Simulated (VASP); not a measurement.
# Te2Pd3 (P-4m2) in VASP: notebook, part 2 of 2

VASP 6.6.1. Earlier steps stand in the parts before.

### Step 4. Relaxation of cell and atoms, PBE

The input, INCAR:

```
SYSTEM = Te2Pd3
ALGO     = Normal         ! electronic algorithm
EDIFF    = 1E-7           ! SCF threshold, eV
EDIFFG   = -0.04          ! ionic threshold
ENCUT    = 500            ! plane-wave cutoff, eV
GGA      = PE             ! functional
GGA_COMPAT= .False.      
IBRION   = 2              ! ionic algorithm
ISIF     = 3              ! what is computed and relaxed
ISMEAR   = 0              ! smearing method
LASPH    = .True.         ! aspherical terms in the spheres
LCHARG   = .False.        ! write CHGCAR
LREAL    = .False.        ! projectors in reciprocal space
LWAVE    = .False.        ! write WAVECAR
NELM     = 120            ! most SCF steps
NELMIN   = 4            
NSW      = 90             ! ionic steps
PREC     = Accurate       ! precision mode
SIGMA    = 0.1            ! smearing width, eV
```

The input, KPOINTS:

```
k-points
0
Gamma
  4 4 4
  0 0 0
```

The input, POSCAR:

```
Te2Pd3
1.0
    3.7515613100      0.0000000000      0.0000000000
    0.0000000000      3.7515613100      0.0000000000
    0.0000000000      0.0000000000      6.9519036000
Te Pd
2 3
Direct
    0.5000000000      0.0000000000      0.2560060200
    0.0000000000      0.5000000000      0.7439939800
    0.0000000000      0.0000000000      0.0000000000
    0.5000000000      0.0000000000      0.6316150300
    0.0000000000      0.5000000000      0.3683849700
```

On the command line:

```
> cat potpaw_PBE.64/Te/POTCAR potpaw_PBE.64/Pd/POTCAR > POTCAR
> mpirun -np 1 vasp_std > vasp.out
```

It took 5.4 min on 1 thread of Intel Xeon 6975P-C (Granite Rapids), shared host; peak memory 0.23 GiB.

Results (log left out):

```
Free energy                           : -23.1919 eV
Relaxed volume                        : 21.04 Å³/atom
Relaxed cell                          : a = 3.990 Å, b = 3.990 Å, c = 6.610 Å, α = 90.00°, β = 90.00°, γ = 90.00°
Space group after relaxing (to 0.1 Å) : P-4m2 (No. 115)
Energy gained by relaxing             : 96.3 meV/atom
Ionic steps                           : 22
Pressure after relaxing               : 0.0 GPa
Largest force after relaxing          : 0.026 eV/Å
Band gap on the k mesh                : zero (bands 21 and 22 overlap by 2.91 eV)
```

Forces on the atoms (eV/Å):
```
Te   0.000  0.000  0.004
Te   0.000  0.000 -0.004
Pd   0.000  0.000  0.000
Pd   0.000  0.000 -0.026
Pd   0.000  0.000  0.026
```

Stress tensor (GPa, compression positive):
```
-0.07  0.00  0.00
 0.00 -0.07  0.00
 0.00  0.00  0.20
```

The path:
```tsv
step	energy change (eV)	largest force (eV/Å)	pressure (GPa)	volume (Å³)
1	0.0000	0.4543	10.29	97.84
2	-0.0018	0.2686	-7.25	116.74
3	-0.2582	0.2309	-0.23	106.58
4	-0.2583	0.2344	-0.06	106.40
5	-0.2678	0.2605	-0.06	106.40
6	-0.2886	0.3430	-0.04	106.39
7	-0.3004	0.5756	0.12	106.34
8	-0.3047	0.5761	0.08	106.36
9	-0.3179	0.5790	-0.04	106.41
10	-0.3458	0.5635	-0.27	106.51
11	-0.3986	0.4543	-0.76	106.69
12	-0.4563	0.2959	-1.57	107.02
13	-0.4632	0.2093	-1.76	107.15
14	-0.4704	0.1070	1.02	104.22
15	-0.4751	0.1473	-0.10	105.32
16	-0.4767	0.1152	-0.12	105.34
17	-0.4790	0.0463	-0.16	105.39
18	-0.4793	0.0639	-0.18	105.42
19	-0.4805	0.0612	0.26	104.97
20	-0.4805	0.0607	0.31	104.92
21	-0.4814	0.0432	0.16	105.07
22	-0.4816	0.0256	0.02	105.22
```

Final structure:
```cif
data_structure
_symmetry_space_group_name_H-M 'P 1'
_symmetry_Int_Tables_number 1
_cell_length_a 3.9899
_cell_length_b 3.9899
_cell_length_c 6.6097
_cell_angle_alpha 90.000
_cell_angle_beta 90.000
_cell_angle_gamma 90.000
_cell_volume 105.22
loop_
_atom_site_label
_atom_site_type_symbol
_atom_site_fract_x
_atom_site_fract_y
_atom_site_fract_z
_atom_site_occupancy
Te1 Te 0.50000 0.00000 0.28323 1
Te2 Te 0.00000 0.50000 0.71677 1
Pd1 Pd 0.00000 0.00000 0.00000 1
Pd2 Pd 0.50000 0.00000 0.69932 1
Pd3 Pd 0.00000 0.50000 0.30068 1
```

Levels at points of the mesh, in eV from the Fermi level:
| k point | band 18 | band 19 | band 20 | band 21 | band 22 | band 23 | band 24 | band 25 |
| --- | --- | --- | --- | --- | --- | --- | --- | --- |
| (0.00, 0.00, 0.00) | -1.55 | -1.40 | -1.40 | 0.25 | 0.39 | 0.39 | 1.70 | 3.19 |
| (0.50, 0.00, 0.00) | -1.63 | -1.05 | -0.61 | -0.20 | 1.95 | 2.17 | 4.11 | 4.51 |
| (0.50, 0.50, 0.00) | -1.64 | -1.58 | -1.37 | -1.17 | -1.17 | -1.16 | 1.28 | 1.28 |
| (0.00, 0.00, 0.50) | -1.58 | -0.81 | -0.81 | -0.17 | 0.33 | 0.33 | 2.98 | 3.41 |
| (0.50, 0.00, 0.50) | -1.43 | -1.43 | 0.69 | 1.58 | 2.16 | 2.17 | 2.45 | 2.99 |
| (0.50, 0.50, 0.50) | -1.71 | -1.56 | -1.52 | -1.37 | -1.32 | -1.32 | 3.87 | 3.87 |

Caveat: the k points lie up to 0.39 Å⁻¹ apart in the final cell, too coarse for converged energies and pressures of a metal; spin-orbit coupling is left out, which moves the levels of the heavy elements.

### Step 5. Single point, PBE

This run uses another cell than the first one, of 21.03 Å³/atom.

The input, INCAR:

```
ALGO = Normal ; EDIFF = 1E-6
ENCUT = 500 ; GGA = PE
GGA_COMPAT = False ; ISIF = 2
ISMEAR = 0 ; LASPH = True
LCHARG = True ; LELF = True
LREAL = False ; LVHAR = True
LWAVE = False ; NBANDS = 29
NELM = 120 ; PREC = Accurate
SIGMA = 0.1
```

The input, KPOINTS:

```
k-points
0
Gamma
  10 10 6
```

The input, POSCAR:

```
Te2Pd3
1.0
    3.9834830909      0.0000000000      0.0000000000
    0.0000000000      3.9834830909      0.0000000000
    0.0000000000      0.0000000000      6.6269094790
Te Pd
2 3
Direct
    0.5000000000      0.0000000000      0.2810838504
    0.0000000000      0.5000000000      0.7189161496
    0.0000000000      0.0000000000      0.0000000000
    0.5000000000      0.0000000000      0.6983447664
    0.0000000000      0.5000000000      0.3016552336
```

On the command line:

```
> cat potpaw_PBE.64/Te/POTCAR potpaw_PBE.64/Pd/POTCAR > POTCAR
> mpirun -np 1 vasp_std > vasp.out
```

Run time: 84 s. Hardware: 1 thread of Intel Xeon 6975P-C (Granite Rapids), shared host; peak memory 0.33 GiB.

It converged, with:

| Item | Value |
| --- | --- |
| Free energy | -23.3015 eV |
| Pressure | -0.1 GPa |
| Largest force | 0.005 eV/Å |
| Band gap on the k mesh | zero (bands 21 and 22 overlap by 2.87 eV) |

Forces in eV/Å, atoms in the order of the input:
```
Te   0.000  0.000  0.005
Te   0.000  0.000 -0.005
Pd   0.000  0.000  0.000
Pd   0.000  0.000 -0.001
Pd   0.000  0.000  0.001
```

Levels at points of the mesh, in eV from the Fermi level:
| k point | band 19 | band 20 | band 21 | band 22 | band 23 | band 24 |
| --- | --- | --- | --- | --- | --- | --- |
| (0.00, 0.00, 0.00) | -1.43 | -1.43 | 0.27 | 0.38 | 0.38 | 1.69 |
| (0.50, 0.00, 0.00) | -1.12 | -0.63 | -0.24 | 1.94 | 2.16 | 4.10 |
| (0.50, 0.50, 0.00) | -1.60 | -1.42 | -1.19 | -1.19 | -1.19 | 1.25 |
| (0.00, 0.00, 0.50) | -0.83 | -0.83 | -0.19 | 0.30 | 0.30 | 2.92 |
| (0.50, 0.00, 0.50) | -1.48 | 0.65 | 1.53 | 2.14 | 2.15 | 2.43 |
| (0.50, 0.50, 0.50) | -1.59 | -1.55 | -1.40 | -1.35 | -1.35 | 3.82 |

Caveat: spin-orbit coupling is left out, which moves the levels of the heavy elements.

### Step 6. Single point, PBE, collinear spin

This run uses another cell than the first one, of 21.13 Å³/atom.

The input, INCAR:

```
SYSTEM = Te2Pd3
PREC = Accurate
ENCUT = 500
EDIFF = 1E-6
ISMEAR = 0
SIGMA = 0.1
LREAL = .FALSE.
LASPH = .TRUE.
NELM = 200
ALGO = Normal
ISIF = 2
LWAVE = .FALSE.
LCHARG = .FALSE.
ISPIN = 2
MAGMOM = 0 0 1 1 1
LORBIT = 11
LMAXMIX = 4
GGA = PE
NBANDS = 33
GGA_COMPAT = .FALSE.
```

The input, KPOINTS:

```
regular mesh
0
G
  4 4 4
  0 0 0
```

The input, POSCAR:

```
Te2Pd3
1.0
    3.9848443957      0.0000000000      0.0000000000
    0.0000000000      3.9848443957      0.0000000000
    0.0000000000      0.0000000000      6.6520786030
Te Pd
2 3
Direct
    0.5000000000      0.0000000000      0.2808263064
    0.0000000000      0.5000000000      0.7191736936
    0.0000000000      0.0000000000      0.0000000000
    0.5000000000      0.0000000000      0.6944544879
    0.0000000000      0.5000000000      0.3055455121
```

Potentials or basis: VASP PAW PBE potentials, release 64 (Te, Pd).

On the command line:

```
> cat potpaw_PBE.64/Te/POTCAR potpaw_PBE.64/Pd/POTCAR > POTCAR
> mpirun -np 1 vasp_std > vasp.out
```

OUTCAR:

```text
SYSTEM = Te2Pd3
   PREC = Accurate
   ENCUT = 500
   EDIFF = 1E-6
   ISMEAR = 0
   LREAL = .FALSE.
   LASPH = .TRUE.
   NELM = 200
   ISIF = 2
   ISPIN = 2
   LORBIT = 11
   GGA = PE

 ion  position               nearest neighbor table
   1  0.500  0.000  0.281-   3 2.73   3 2.73   4 2.75   5 2.82   5 2.82   5 2.82   5 2.82
   2  0.000  0.500  0.719-   3 2.73   3 2.73   5 2.75   4 2.82   4 2.82   4 2.82   4 2.82
   3  0.000  0.000  0.000-   1 2.73   2 2.73   2 2.73   1 2.73   4 2.85   5 2.85   5 2.85   4 2.85

   4  0.500  0.000  0.694-   1 2.75   2 2.82   2 2.82   2 2.82   2 2.82   3 2.85   3 2.85
   5  0.000  0.500  0.306-   2 2.75   1 2.82   1 2.82   1 2.82   1 2.82   3 2.85   3 2.85

  LATTYP: Found a simple tetragonal cell.
 ALAT       =     3.9848443957
 C/A-ratio  =     1.6693446324

  Lattice vectors:

 A1 = (   3.9848443957,   0.0000000000,   0.0000000000)
 A2 = (   0.0000000000,   3.9848443957,   0.0000000000)
 A3 = (   0.0000000000,   0.0000000000,   6.6520786030)

Analysis of symmetry for initial positions (statically):
=====================================================================
 Subroutine PRICEL returns:
 Original cell was already a primitive cell.

 Routine SETGRP: Setting up the symmetry group for a
 simple tetragonal supercell.

 Subroutine GETGRP returns: Found  8 space group operations
 (whereof  8 operations were pure point group operations)
 out of a pool of 16 trial point group operations.

The static configuration has the point symmetry D_2d.

Analysis of symmetry for dynamics (positions and initial velocities):
=====================================================================
 Subroutine PRICEL returns:
 Original cell was already a primitive cell.

 Routine SETGRP: Setting up the symmetry group for a
 simple tetragonal supercell.

 Subroutine GETGRP returns: Found  8 space group operations
 (whereof  8 operations were pure point group operations)
 out of a pool of 16 trial point group operations.

The dynamic configuration has the point symmetry D_2d.
[... 166 lines left out ...]
 cond. band min:       8.2824617421   @ k =   0.5000   0.2500   0.2500
 fundamental gap:      0.0275028559
 Fermi energy:         8.2774347468

 spin component 1

 k-point     1 :       0.0000    0.0000    0.0000
  band No.  band energies     occupation
      1      -4.5687      1.00000
      2      -3.5961      1.00000
      3       2.9212      1.00000
      4       3.9973      1.00000
      5       3.9973      1.00000
      6       4.2656      1.00000
[... 637 lines left out ...]
     32      20.7117      0.00000
     33      20.9326      0.00000
 Fermi energy:         8.2774347468

 spin component 2

 k-point     1 :       0.0000    0.0000    0.0000
  band No.  band energies     occupation
      1      -4.5689      1.00000
      2      -3.5963      1.00000
      3       2.9209      1.00000
      4       3.9973      1.00000
      5       3.9973      1.00000
      6       4.2655      1.00000
[... 637 lines left out ...]
     32      20.7115      0.00000
     33      20.9319      0.00000

------------------------ aborting loop because EDIFF is reached ----------------------------------------

  FORCE on cell =-STRESS in cart. coord.  units (eV):
  Direction    XX          YY          ZZ          XY          YZ          ZX
  --------------------------------------------------------------------------------------
  -------------------------------------------------------------------------------------
  Total       -0.2146615     -0.2146615     -0.2328957      0.0000000      0.0000000     -0.0000000
  in kB       -3.2560014     -3.2560014     -3.5325789      0.0000000      0.0000000     -0.0000000
  external PRESSURE =      -3.3481939 kB  Pullay stress =       0.0000000 kB

 VOLUME and BASIS-vectors are now :
 -----------------------------------------------------------------------------
  energy-cutoff  :      500.00
  volume of cell :      105.63
      direct lattice vectors                 reciprocal lattice vectors
     3.984844396  0.000000000  0.000000000     0.250950828  0.000000000  0.000000000
     0.000000000  3.984844396  0.000000000     0.000000000  0.250950828  0.000000000
     0.000000000  0.000000000  6.652078603     0.000000000  0.000000000  0.150328951

 POSITION                                       TOTAL-FORCE (eV/Angst)
 -----------------------------------------------------------------------------------
      1.99242      0.00000      1.86808        -0.000000     -0.000000     -0.006063
      0.00000      1.99242      4.78400         0.000000      0.000000      0.006063
      0.00000      0.00000      0.00000        -0.000000     -0.000000      0.000000
      1.99242      0.00000      4.61957        -0.000000     -0.000000      0.017916
      0.00000      1.99242      2.03251        -0.000000     -0.000000     -0.017916
 -----------------------------------------------------------------------------------
    total drift:                                0.000000      0.000000     -0.000000

  FREE ENERGIE OF THE ION-ELECTRON SYSTEM (eV)
  ---------------------------------------------------
  free  energy   TOTEN  =       -23.1924022591 eV

  energy  without entropy=      -23.1632171451  energy(sigma->0) =      -23.17780970

 total charge

# of ion       s       p       d       tot
------------------------------------------
    1        1.376   1.835   0.088   3.299
    2        1.376   1.835   0.088   3.299
    3        0.425   0.425   8.592   9.441
    4        0.416   0.358   8.623   9.396
    5        0.416   0.358   8.623   9.396
--------------------------------------------------
tot          4.009   4.810  26.013  34.832

 magnetization (x)

# of ion       s       p       d       tot
------------------------------------------
    1       -0.000  -0.000  -0.000  -0.000
    2       -0.000  -0.000  -0.000  -0.000
    3       -0.000  -0.000  -0.000  -0.000
    4       -0.000  -0.000  -0.000  -0.000
    5       -0.000  -0.000  -0.000  -0.000
--------------------------------------------------
tot         -0.000  -0.000  -0.000  -0.001
```

OSZICAR:

```text
N       E                     dE             d eps       ncg     rms          rms(c)
DAV:   1     0.228736495874E+03    0.22874E+03   -0.18036E+04  2376   0.109E+03
DAV:   2    -0.140668411062E+02   -0.24280E+03   -0.23019E+03  2702   0.244E+02
DAV:   3    -0.230254250003E+02   -0.89586E+01   -0.88569E+01  2828   0.468E+01
DAV:   4    -0.231496261276E+02   -0.12420E+00   -0.12415E+00  2778   0.559E+00
DAV:   5    -0.231528099639E+02   -0.31838E-02   -0.31837E-02  2853   0.873E-01    0.150E+01
DAV:   6    -0.231856184382E+02   -0.32808E-01   -0.65540E-01  2624   0.525E+00    0.832E+00
DAV:   7    -0.232216411962E+02   -0.36023E-01   -0.29023E-01  2519   0.482E+00    0.417E+00
DAV:   8    -0.232122756521E+02    0.93655E-02   -0.38569E-01  2535   0.583E+00    0.170E+00
DAV:   9    -0.231927592149E+02    0.19516E-01   -0.89096E-02  2548   0.347E+00    0.873E-01
DAV:  10    -0.231923862025E+02    0.37301E-03   -0.53094E-03  2664   0.608E-01    0.430E-01
DAV:  11    -0.231924672220E+02   -0.81019E-04   -0.24998E-03  2507   0.294E-01    0.136E-01
DAV:  12    -0.231923987073E+02    0.68515E-04   -0.16296E-04  2704   0.973E-02    0.377E-02
DAV:  13    -0.231924033060E+02   -0.45987E-05   -0.41664E-05  2558   0.411E-02    0.203E-02
DAV:  14    -0.231924021008E+02    0.12052E-05   -0.30782E-06  2471   0.143E-02    0.861E-03
DAV:  15    -0.231924022591E+02   -0.15832E-06   -0.75995E-07  1686   0.541E-03
   1 F= -.23192402E+02 E0= -.23177810E+02  d E =-.291851E-01  mag=    -0.0000
```

stdout:

```text
POSCAR found type information on POSCAR TePd
 POSCAR found :  2 types and       5 ions
 scaLAPACK will be used
 LDA part: xc-table for (Slater+PW92), standard interpolation
 POSCAR, INCAR and KPOINTS ok, starting setup
 FFT: planning ... GRIDC
 FFT: planning ... GRID_SOFT
 FFT: planning ... GRID
 WAVECAR not read
 entering main loop
```

Run time: 61 s. Hardware: 1 thread of Intel Xeon 6975P-C (Granite Rapids), shared host; peak memory 0.28 GiB.

Results:

* Free energy: -23.1924 eV
* Pressure: -0.3 GPa
* Largest force: 0.018 eV/Å
* Band gap on the k mesh: zero (filled and empty bands overlap)
* Net moment: 0.00 μB per cell
* Valence electrons inside the program's atomic spheres: Te 3.30; Pd 9.44, 9.40 (each value once)

Forces on the atoms (eV/Å):
```
Te   0.000  0.000 -0.006
Te   0.000  0.000  0.006
Pd   0.000  0.000  0.000
Pd   0.000  0.000  0.018
Pd   0.000  0.000 -0.018
```

Caveat: the k points lie up to 0.39 Å⁻¹ apart, too coarse for converged energies and pressures of a metal; spin-orbit coupling is left out, which moves the levels of the heavy elements.

### Step 7. Overview

| task | spin | cell | k mesh | gap on the mesh (eV) | pressure (GPa) | largest force (eV/Å) |
| --- | --- | --- | --- | --- | --- | --- |
| single point | off | a = 3.752, b = 3.752, c = 6.952 Å, 5 atoms, atomic positions A | 4 × 4 × 4 | none | 10.3 | 0.45 |
| single point | off | a = 3.985, b = 3.985, c = 6.652 Å, 5 atoms, atomic positions B | 4 × 4 × 4 | none | -0.3 | 0.02 |
| relaxation of cell and atoms | off | relaxed from a = 3.752, b = 3.752, c = 6.952 Å, 5 atoms, atomic positions A | 4 × 4 × 4 | none | 0.0 | 0.03 |
| single point | off | a = 3.983, b = 3.983, c = 6.627 Å, 5 atoms, atomic positions C | 10 × 10 × 6 | none | -0.1 | 0.01 |
| single point | collinear | a = 3.985, b = 3.985, c = 6.652 Å, 5 atoms, atomic positions B | 4 × 4 × 4 | none | -0.3 | 0.02 |

Alike in all rows: level PBE; potentials or basis VASP PAW PBE potentials, release 64 (Te, Pd); cutoff (eV) 500; smearing gaussian 0.1 eV.

Caveats: some runs use coarse meshes; spin-orbit coupling is left out, which moves the levels of the heavy elements.

Absolute energies hang on the potentials; compare differences alone.
